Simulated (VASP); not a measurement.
# Li2O: GW quasiparticle gap

Aim: the quasiparticle gap of Li2O, and what it costs to get it. The cell is of the fluorite type, one of the forms listed for this formula. The start is a cell from a database of measured crystal structures.

Calculated with VASP 6.6.1; PBE; plane waves and PAW (O_GW, Li_GW), in the first sound run; inputs show where later runs differ.

## 1. The structure

It takes space group Fm-3m (No. 225, cubic). The conventional cell has a = 4.610 Å, b = 4.610 Å, c = 4.610 Å, α = 90.00°, β = 90.00°, γ = 90.00°. Nearest to O lie 8 Li at 2.00 Å. Nearest to Li lie 4 O at 2.00 Å. Farther neighbours and most contacts between anions are not listed.

## 2. Ground state

The orbitals come from a self-consistent PBE run with a tight EDIFF and a narrow smearing. KPOINTS_OPT adds the bands along a path, which shows whether the mesh holds the band edges.

Input file INCAR:

```
SYSTEM = Li2O
PREC = Accurate
ENCUT = 440
EDIFF = 1E-08
NELM = 100
ISMEAR = 0
SIGMA = 0.01
LREAL = .FALSE.
ALGO = Normal
GGA = PE
NBANDS = 10
LORBIT = 11
LWAVE = .TRUE.
LCHARG = .FALSE.
KPAR = 8
```

Input file POSCAR:

```
Li2O
1.0
    0.0000000000      2.3050000000      2.3050000000
    2.3050000000      0.0000000000      2.3050000000
    2.3050000000      2.3050000000      0.0000000000
O Li
1 2
Direct
    0.0000000000      0.0000000000      0.0000000000
    0.7500000000      0.7500000000      0.7500000000
    0.2500000000      0.2500000000      0.2500000000
```

Input file KPOINTS:

```
Automatic mesh
0
Gamma
4 4 4
0 0 0
```

Input file KPOINTS_OPT:

```
Line mode
12
Line-mode
Reciprocal
  0.00000000   0.00000000   0.00000000 GAMMA
  0.50000000   0.00000000   0.50000000 X

  0.50000000   0.00000000   0.50000000 X
  0.50000000   0.25000000   0.75000000 W

  0.50000000   0.25000000   0.75000000 W
  0.37500000   0.37500000   0.75000000 K

  0.37500000   0.37500000   0.75000000 K
  0.00000000   0.00000000   0.00000000 GAMMA

  0.00000000   0.00000000   0.00000000 GAMMA
  0.50000000   0.50000000   0.50000000 L

  0.50000000   0.50000000   0.50000000 L
  0.62500000   0.25000000   0.62500000 U

  0.62500000   0.25000000   0.62500000 U
  0.50000000   0.25000000   0.75000000 W

  0.50000000   0.25000000   0.75000000 W
  0.50000000   0.50000000   0.50000000 L

  0.50000000   0.50000000   0.50000000 L
  0.37500000   0.37500000   0.75000000 K

  0.62500000   0.25000000   0.62500000 U
  0.50000000   0.00000000   0.50000000 X
```

The projector-augmented-wave data sets are O_GW and Li_GW (PBE family, release 64).

The run is started by

```console
$ mpirun -np 8 vasp_std
```

Output:

```text
[banner, memory and clock lines left out]
running    8 mpi-ranks, on    1 nodes
 distrk:  each k-point on    1 cores,    8 groups
 distr:  one band on    1 cores,    1 groups

 POSCAR found type information on POSCAR O Li
 POSCAR found :  2 types and       3 ions
|                                                                             |
|           W    W    AA    RRRRR   N    N  II  N    N   GGGG   !!!           |
|           W    W   A  A   R    R  NN   N  II  NN   N  G    G  !!!           |
|           W    W  A    A  R    R  N N  N  II  N N  N  G       !!!           |
|           W WW W  AAAAAA  RRRRR   N  N N  II  N  N N  G  GGG   !            |
|           WW  WW  A    A  R   R   N   NN  II  N   NN  G    G                |
|           W    W  A    A  R    R  N    N  II  N    N   GGGG   !!!           |
|                                                                             |
|     For optimal performance we recommend to set                             |
|       NCORE = 2 up to number-of-cores-per-socket                            |
|     NCORE specifies how many cores store one orbital (NPAR=cpu/NCORE).      |
|     This setting can greatly improve the performance of VASP for DFT.       |
|     The default, NCORE=1 might be grossly inefficient on modern             |
|     multi-core architectures or massively parallel machines. Do your        |
|     Unfortunately you need to use the default for GW and RPA                |
|     calculations (for HF NCORE is supported but not extensively tested      |
|     yet).                                                                   |
|                                                                             |

 LDA part: xc-table for (Slater+PW92), standard interpolation
 POSCAR, INCAR and KPOINTS ok, starting setup
 FFT: planning ... GRIDC
 FFT: planning ... GRID_SOFT
 FFT: planning ... GRID
 WAVECAR not read
 entering main loop
       N       E                     dE             d eps       ncg     rms          rms(c)
DAV:   1     0.252447127908E+02    0.25245E+02   -0.35261E+03   160   0.623E+02
DAV:   2    -0.147091459120E+02   -0.39954E+02   -0.38158E+02   196   0.174E+02
DAV:   3    -0.159906480756E+02   -0.12815E+01   -0.12785E+01   194   0.289E+01
DAV:   4    -0.159993940179E+02   -0.87459E-02   -0.87450E-02   184   0.284E+00
DAV:   5    -0.159995379290E+02   -0.14391E-03   -0.14391E-03   202   0.313E-01    0.718E+00
DAV:   6    -0.143666562743E+02    0.16329E+01   -0.11817E+01   222   0.290E+01    0.296E+00
DAV:   7    -0.143132325583E+02    0.53424E-01   -0.20495E-01   190   0.547E+00    0.144E+00
DAV:   8    -0.143010386240E+02    0.12194E-01   -0.43393E-02   164   0.338E+00    0.243E-01
DAV:   9    -0.143006845449E+02    0.35408E-03   -0.15895E-03   204   0.541E-01    0.760E-02
DAV:  10    -0.143011313138E+02   -0.44677E-03   -0.69104E-04   164   0.181E-01    0.105E-02
DAV:  11    -0.143011349756E+02   -0.36618E-05   -0.44953E-05   176   0.518E-02    0.640E-03
DAV:  12    -0.143011345614E+02    0.41421E-06   -0.56367E-06   182   0.183E-02    0.745E-04
DAV:  13    -0.143011345429E+02    0.18479E-07   -0.96483E-08   184   0.275E-03    0.103E-04
DAV:  14    -0.143011345430E+02   -0.10817E-09   -0.32327E-09    96   0.512E-04
   1 F= -.14301135E+02 E0= -.14301135E+02  d E =-.112527E-74
 Start KPOINTS_OPT (optional k-point list driver)
k-point batch [1-8\120]
       N       E                     dE             ncg
DAV:   1    -0.765507154937E+02   -0.84079E+03      160
DAV:   2    -0.401530423094E+03   -0.32498E+03      216
DAV:   3    -0.413484946816E+03   -0.11955E+02      188
DAV:   4    -0.413584088603E+03   -0.99142E-01      196
DAV:   5    -0.413585913533E+03   -0.18249E-02      204
DAV:   6    -0.413585944625E+03   -0.31092E-04      200
DAV:   7    -0.413585945379E+03   -0.75404E-06      228
DAV:   8    -0.413585945383E+03   -0.42451E-08      170
[...]
k-point batch [113-120\120]
       N       E                     dE             ncg
DAV:   1    -0.234888753057E+03   -0.31137E+04      168
DAV:   2    -0.450432850717E+03   -0.21554E+03      206
DAV:   3    -0.457794750012E+03   -0.73619E+01      196
DAV:   4    -0.457848026959E+03   -0.53277E-01      206
DAV:   5    -0.457848679573E+03   -0.65261E-03      206
DAV:   6    -0.457848699048E+03   -0.19475E-04      226
DAV:   7    -0.457848699059E+03   -0.10776E-07      204
DAV:   8    -0.457848699058E+03    0.97430E-10      188
 writing wavefunctions
```

Run time: 2.6 s. Hardware: 8 MPI ranks of Intel Xeon Platinum 8488C (Sapphire Rapids), shared host; peak memory 1 GiB.

Lines that name or quote the potential files are left out of all logs, and their timing lines are given in words.

OUTCAR, selected parts (step 2):

```text
ion  position               nearest neighbor table
   1  0.000  0.000  0.000-   2 2.00   3 2.00   2 2.00   2 2.00   2 2.00   3 2.00   3 2.00   3 2.00

  LATTYP: Found a face centered cubic cell.
 ALAT       =     4.6100000000

 Subroutine GETGRP returns: Found 48 space group operations
 (whereof 48 operations were pure point group operations)

The static configuration has the point symmetry O_h .

 Found      8 irreducible k-points:

   k-points           NKPTS =      8   k-points in BZ     NKDIM =      8   number of bands    NBANDS=     10

   dimension x,y,z NGX =    24 NGY =   24 NGZ =   24
   dimension x,y,z NGXF=    48 NGYF=   48 NGZF=   48

   ENCUT  =  440.0 eV  32.34 Ry    5.69 a.u.   5.58  5.58  5.58*2*pi/ulx,y,z

   NELECT =       8.0000    total number of electrons

 k-points in reciprocal lattice and weights: Automatic mesh
   0.00000000  0.00000000  0.00000000       0.016
   0.25000000  0.00000000  0.00000000       0.125
   0.50000000  0.00000000  0.00000000       0.062
   0.25000000  0.25000000  0.00000000       0.094
   0.50000000  0.25000000  0.00000000       0.375
  -0.25000000  0.25000000  0.00000000       0.188
   0.50000000  0.50000000  0.00000000       0.047
  -0.25000000  0.50000000  0.25000000       0.094

 average (electrostatic) potential at core
       1 -74.6346       2  -4.5023       3  -4.5023

 E-fermi :  -2.1146

 k-point     1 :       0.0000    0.0000    0.0000
  band No.  band energies     occupation
      1     -17.7461      2.00000
      2      -2.2428      2.00000
      3      -2.2428      2.00000
      4      -2.2428      2.00000
      5       3.0760      0.00000
      6       9.7467      0.00000
      7       9.7467      0.00000
      8       9.7467      0.00000
      9      16.8746      0.00000
    ...

 k-point     2 :       0.2500    0.0000    0.0000
  band No.  band energies     occupation
      1     -17.6240      2.00000
      2      -3.8055      2.00000
      3      -2.4784      2.00000
      4      -2.4784      2.00000
      5       4.4974      0.00000
      6       9.5508      0.00000
      7      10.2197      0.00000
      8      10.2197      0.00000
      9      14.6329      0.00000
    ...

 k-point     3 :       0.5000    0.0000    0.0000
  band No.  band energies     occupation
      1     -17.4892      2.00000
      2      -5.0311      2.00000
      3      -2.6879      2.00000
      4      -2.6879      2.00000
      5       7.0275      0.00000
      6       7.6338      0.00000
      7       9.8646      0.00000
      8       9.8646      0.00000
      9      15.6848      0.00000
    ...

  Total       -0.1062365     -0.1062365     -0.1062365      0.0000000     -0.0000000      0.0000000
  in kB       -6.9493084     -6.9493084     -6.9493084      0.0000000     -0.0000000      0.0000000
  external PRESSURE =      -6.9493084 kB  Pullay stress =       0.0000000 kB

  energy-cutoff  :      440.00
  volume of cell :       24.49
      direct lattice vectors                 reciprocal lattice vectors
     0.000000000  2.305000000  2.305000000    -0.216919740  0.216919740  0.216919740
     2.305000000  0.000000000  2.305000000     0.216919740 -0.216919740  0.216919740
     2.305000000  2.305000000  0.000000000     0.216919740  0.216919740 -0.216919740

 POSITION                                       TOTAL-FORCE (eV/Angst)
 -----------------------------------------------------------------------------------
      0.00000      0.00000      0.00000         0.000000      0.000000      0.000000
      3.45750      3.45750      3.45750        -0.000000     -0.000000      0.000000
      1.15250      1.15250      1.15250         0.000000      0.000000     -0.000000
 -----------------------------------------------------------------------------------
    total drift:                                0.000000     -0.000000     -0.000000

  FREE ENERGIE OF THE ION-ELECTRON SYSTEM (eV)
  ---------------------------------------------------
  free  energy   TOTEN  =       -14.3011345430 eV

  energy  without entropy=      -14.3011345430  energy(sigma->0) =      -14.30113454

 total charge
# of ion       s       p       d       tot
------------------------------------------
    1        1.516   3.463   0.000   4.979
    2        0.173   0.358   0.102   0.633
    3        0.173   0.358   0.102   0.633
--------------------------------------------------
tot          1.862   4.180   0.204   6.246

[... 3 further parts left out ...]
```

This step gave:

```
free energy (TOTEN)               : -14.30 eV
Fermi energy                      : -2.115 eV
pressure                          : -0.6949 GPa
least gap on mesh and path        : 4.992 eV
least direct gap on mesh and path : 5.319 eV
```

The highest empty bands on the path are converged less tightly, to about 0.1 eV. The electronic bands at the labelled points (eV, zero at the valence-band top; v1 is the highest filled band, c1 the lowest empty one):

```csv
point,v3,v2,v1,c1,c2,c3,c4
Γ,0.00,0.00,0.00,5.32,11.99,11.99,11.99
0.55 of the way,-1.17,-0.84,-0.84,6.08,12.75,12.75,13.88
X,-1.61,-1.39,-1.39,4.99,13.62,13.62,14.81
0.55 of the way,-1.65,-1.57,-1.42,6.05,11.96,13.81,14.58
W,-1.83,-1.50,-1.50,7.20,10.49,14.18,14.18
0.45 of the way,-1.94,-1.52,-1.28,6.91,10.95,13.85,14.34
K,-2.03,-1.52,-1.09,6.58,11.67,13.38,14.40
0.45 of the way,-1.88,-0.89,-0.29,7.37,10.95,12.94,14.00
Γ,0.00,0.00,0.00,5.32,11.99,11.99,11.99
0.55 of the way,-1.75,-0.27,-0.27,6.96,11.69,12.46,12.46
L,-2.79,-0.45,-0.45,9.27,9.88,12.11,12.11
0.55 of the way,-2.51,-0.99,-0.74,7.96,10.50,12.82,13.50
U,-2.03,-1.52,-1.09,6.58,11.67,13.38,14.40
0.55 of the way,-1.94,-1.52,-1.28,6.91,10.95,13.85,14.34
W,-1.83,-1.50,-1.50,7.20,10.49,14.18,14.18
0.45 of the way,-2.42,-1.08,-0.87,7.86,10.35,13.29,13.61
L,-2.79,-0.45,-0.45,9.27,9.88,12.11,12.11
0.55 of the way,-2.51,-0.99,-0.74,7.96,10.50,12.82,13.50
K,-2.03,-1.52,-1.09,6.58,11.67,13.38,14.40
jump to U,-2.03,-1.52,-1.09,6.58,11.67,13.38,14.40
0.55 of the way,-1.59,-1.57,-1.32,5.39,13.06,13.55,14.72
X,-1.61,-1.39,-1.39,4.99,13.62,13.62,14.81
```

Of the projections kept (O, Li), the largest for each band there; the rest of the weight can lie on other orbitals:

```csv
point,v3,v2,v1,c1,c2,c3,c4
Γ,O 0.88,O 0.88,O 0.87,Li 0.71,Li 1.00,Li 1.00,Li 1.00
X,O 0.72,O 0.74,O 0.74,Li 0.90,Li 0.67,Li 0.67,Li 0.59
W,O 0.68,O 0.73,O 0.73,Li 0.56,Li 0.87,Li 0.63,Li 0.63
K,O 0.67,O 0.73,O 0.76,Li 0.71,Li 0.72,Li 0.73,Li 0.62
Γ,O 0.88,O 0.88,O 0.88,Li 0.71,Li 1.00,Li 1.00,Li 1.00
L,O 0.62,O 0.83,O 0.83,O 0.62,Li 0.83,Li 1.00,Li 1.00
```

The electronic bands as a text plot (rows in eV, shown from -2.8 to 11.0 only):

```
   10.7 |            +++  + ++          +    +   +++       ++
   10.1 |                  +             ++++       +++++++
    9.6 |
    9.0 |                                +++           +++
    8.4 |                               +   +        ++   +
    7.8 |                 +++                +      +      +
    7.3 |            ++      +         +      +  +++        +
    6.7 |              +++    +       +        ++            +
    6.1 |  ++++     +          +     +                        +
    5.5 |++    ++  +            +++++                          +
    5.0 |        ++                                             +
    4.4 |
    3.8 |
    3.2 |
    2.7 |
    2.1 |
    1.5 |
    0.9 |
    0.4 |
   -0.2 |****               ***************             **
   -0.8 |   ***           ** ***    **     ****     **** *****
   -1.4 |    **************** *              ********       *****
   -1.9 |           ******  **        **      ******         **
   -2.5 |                 **            ******      *********
         Γ       X    W  K        Γ      L     U  W     L   K|U X
```

The cell has a gap of 4.99 eV on mesh and path.

## 3. Empty bands, functional PBE

The next step needs empty bands that the ground-state run didn't converge, so the Hamiltonian is diagonalised exactly for NBANDS bands, in a single step. LOPTICS writes the k-derivatives of the orbitals (WAVEDER), which give the long-wavelength limit of the screening.

Input file INCAR:

```
SYSTEM = Li2O
PREC = Accurate
ENCUT = 440
ISMEAR = 0
SIGMA = 0.01
LREAL = .FALSE.
GGA = PE
NBANDS = 160
ALGO = Exact
NELM = 1
LWAVE = .TRUE.
LCHARG = .FALSE.
LOPTICS = .TRUE.
NEDOS = 1000
CSHIFT = 0.1
```

POSCAR is that of step 2.

KPOINTS is that of step 2.

The run is started by

```console
$ mpirun -np 8 vasp_std
```

Output:

```text
[banner, memory and clock lines left out]
running    8 mpi-ranks, on    1 nodes
 distrk:  each k-point on    8 cores,    1 groups
 distr:  one band on    1 cores,    8 groups

 POSCAR found type information on POSCAR O Li
 POSCAR found :  2 types and       3 ions
 [... a notice as in an earlier step ...]

 LDA part: xc-table for (Slater+PW92), standard interpolation
 found WAVECAR, reading the header
  number of bands has changed, file:    10 present:   160
  trying to continue reading WAVECAR, but it might fail
 POSCAR, INCAR and KPOINTS ok, starting setup
 FFT: planning ... GRIDC
 FFT: planning ... GRID_SOFT
 FFT: planning ... GRID
 reading WAVECAR
 random initialization beyond band           10
 the WAVECAR file was read successfully
 initial charge from wavefunction
 entering main loop
       N       E                     dE             d eps       ncg     rms          rms(c)
DIA:   1    -0.143011345437E+02   -0.14301E+02    0.00000E+00     0   0.000E+00
   1 F= -.14301135E+02 E0= -.14301135E+02  d E =-.189756E-81
 writing wavefunctions
 optical routines
 imaginary and real dielectric function
 recalculating local potential from charge density
 direction            1
 direction            2
 direction            3
```

The job ended after 1.8 s (8 MPI ranks; peak memory 0.9 GiB).

From OUTCAR (step 3):

```text
The static configuration has the point symmetry O_h .

 Found      8 irreducible k-points:

   k-points           NKPTS =      8   k-points in BZ     NKDIM =      8   number of bands    NBANDS=    160

   NELECT =       8.0000    total number of electrons

 E-fermi :  -2.1087

 k-point     1 :       0.0000    0.0000    0.0000
  band No.  band energies     occupation
      1     -17.7462      2.00000
      2      -2.2428      2.00000
      3      -2.2428      2.00000
      4      -2.2428      2.00000
      5       3.0760      0.00000
      6       9.7467      0.00000
      7       9.7467      0.00000
      8       9.7467      0.00000
      9      16.8747      0.00000
    ...

 k-point     2 :       0.2500    0.0000    0.0000
  band No.  band energies     occupation
      1     -17.6240      2.00000
      2      -3.8055      2.00000
      3      -2.4785      2.00000
      4      -2.4785      2.00000
      5       4.4974      0.00000
      6       9.5508      0.00000
      7      10.2197      0.00000
      8      10.2197      0.00000
      9      14.6329      0.00000
    ...

  Total       -0.1054739     -0.1054739     -0.1054739     -0.0000000      0.0000000     -0.0000000
  in kB       -6.8994260     -6.8994260     -6.8994260     -0.0000000      0.0000000     -0.0000000
  external PRESSURE =      -6.8994260 kB  Pullay stress =       0.0000000 kB

 POSITION                                       TOTAL-FORCE (eV/Angst)
 -----------------------------------------------------------------------------------
      0.00000      0.00000      0.00000        -0.000000      0.000000      0.000000
      3.45750      3.45750      3.45750        -0.000000     -0.000000     -0.000000
      1.15250      1.15250      1.15250         0.000000      0.000000      0.000000
 -----------------------------------------------------------------------------------
    total drift:                                0.000000     -0.000000     -0.000000

  FREE ENERGIE OF THE ION-ELECTRON SYSTEM (eV)
  ---------------------------------------------------
  free  energy   TOTEN  =       -14.3011345437 eV

  energy  without entropy=      -14.3011345437  energy(sigma->0) =      -14.30113454

 plasma frequency squared (from intraband transitions) (eV^2)
  --------------------------------------------------------------------------------------
       0.000      -0.000       0.000
      -0.000       0.000      -0.000
       0.000      -0.000       0.000

[... 7 parts as in an earlier step ...]

[... 5 further parts left out ...]
```

The gap is read on the k-mesh alone, so it is an upper bound where the band edges lie off the mesh.

A gap read on the k-mesh alone can miss the band edges.

This step gave:

```
gap on the k-mesh              : 4.992 eV
least direct gap on the k-mesh : 5.319 eV
```

WAVECAR now holds 160 bands for 8 electrons. Its independent-particle dielectric tensor has xx, yy, zz = 3.0, 3.0, 3.0 on this mesh, which isn't tested for convergence in mesh or bands and lacks local fields.

[end of part 1 of 5]

[Lines on the potential files, build, host, timing and source positions are cut from VASP's logs without a mark.]

[Logs are printed without paths, hosts, clocks, repeated set-up lines and the standing remarks that a program may print on its own settings, such as how far it seeks lower states.]

[Hosts, paths, dates, database ids (printed as entryN), source tags and the programs' standing remarks are cut or masked in the printed files.]

[Pressures printed for these runs are not shown converged in the cutoff: they can be off by several GPa and have the wrong sign.]

[In band tables of VASP the shares of atoms and orbitals are scaled to a sum of 1 inside the atoms' spheres.]
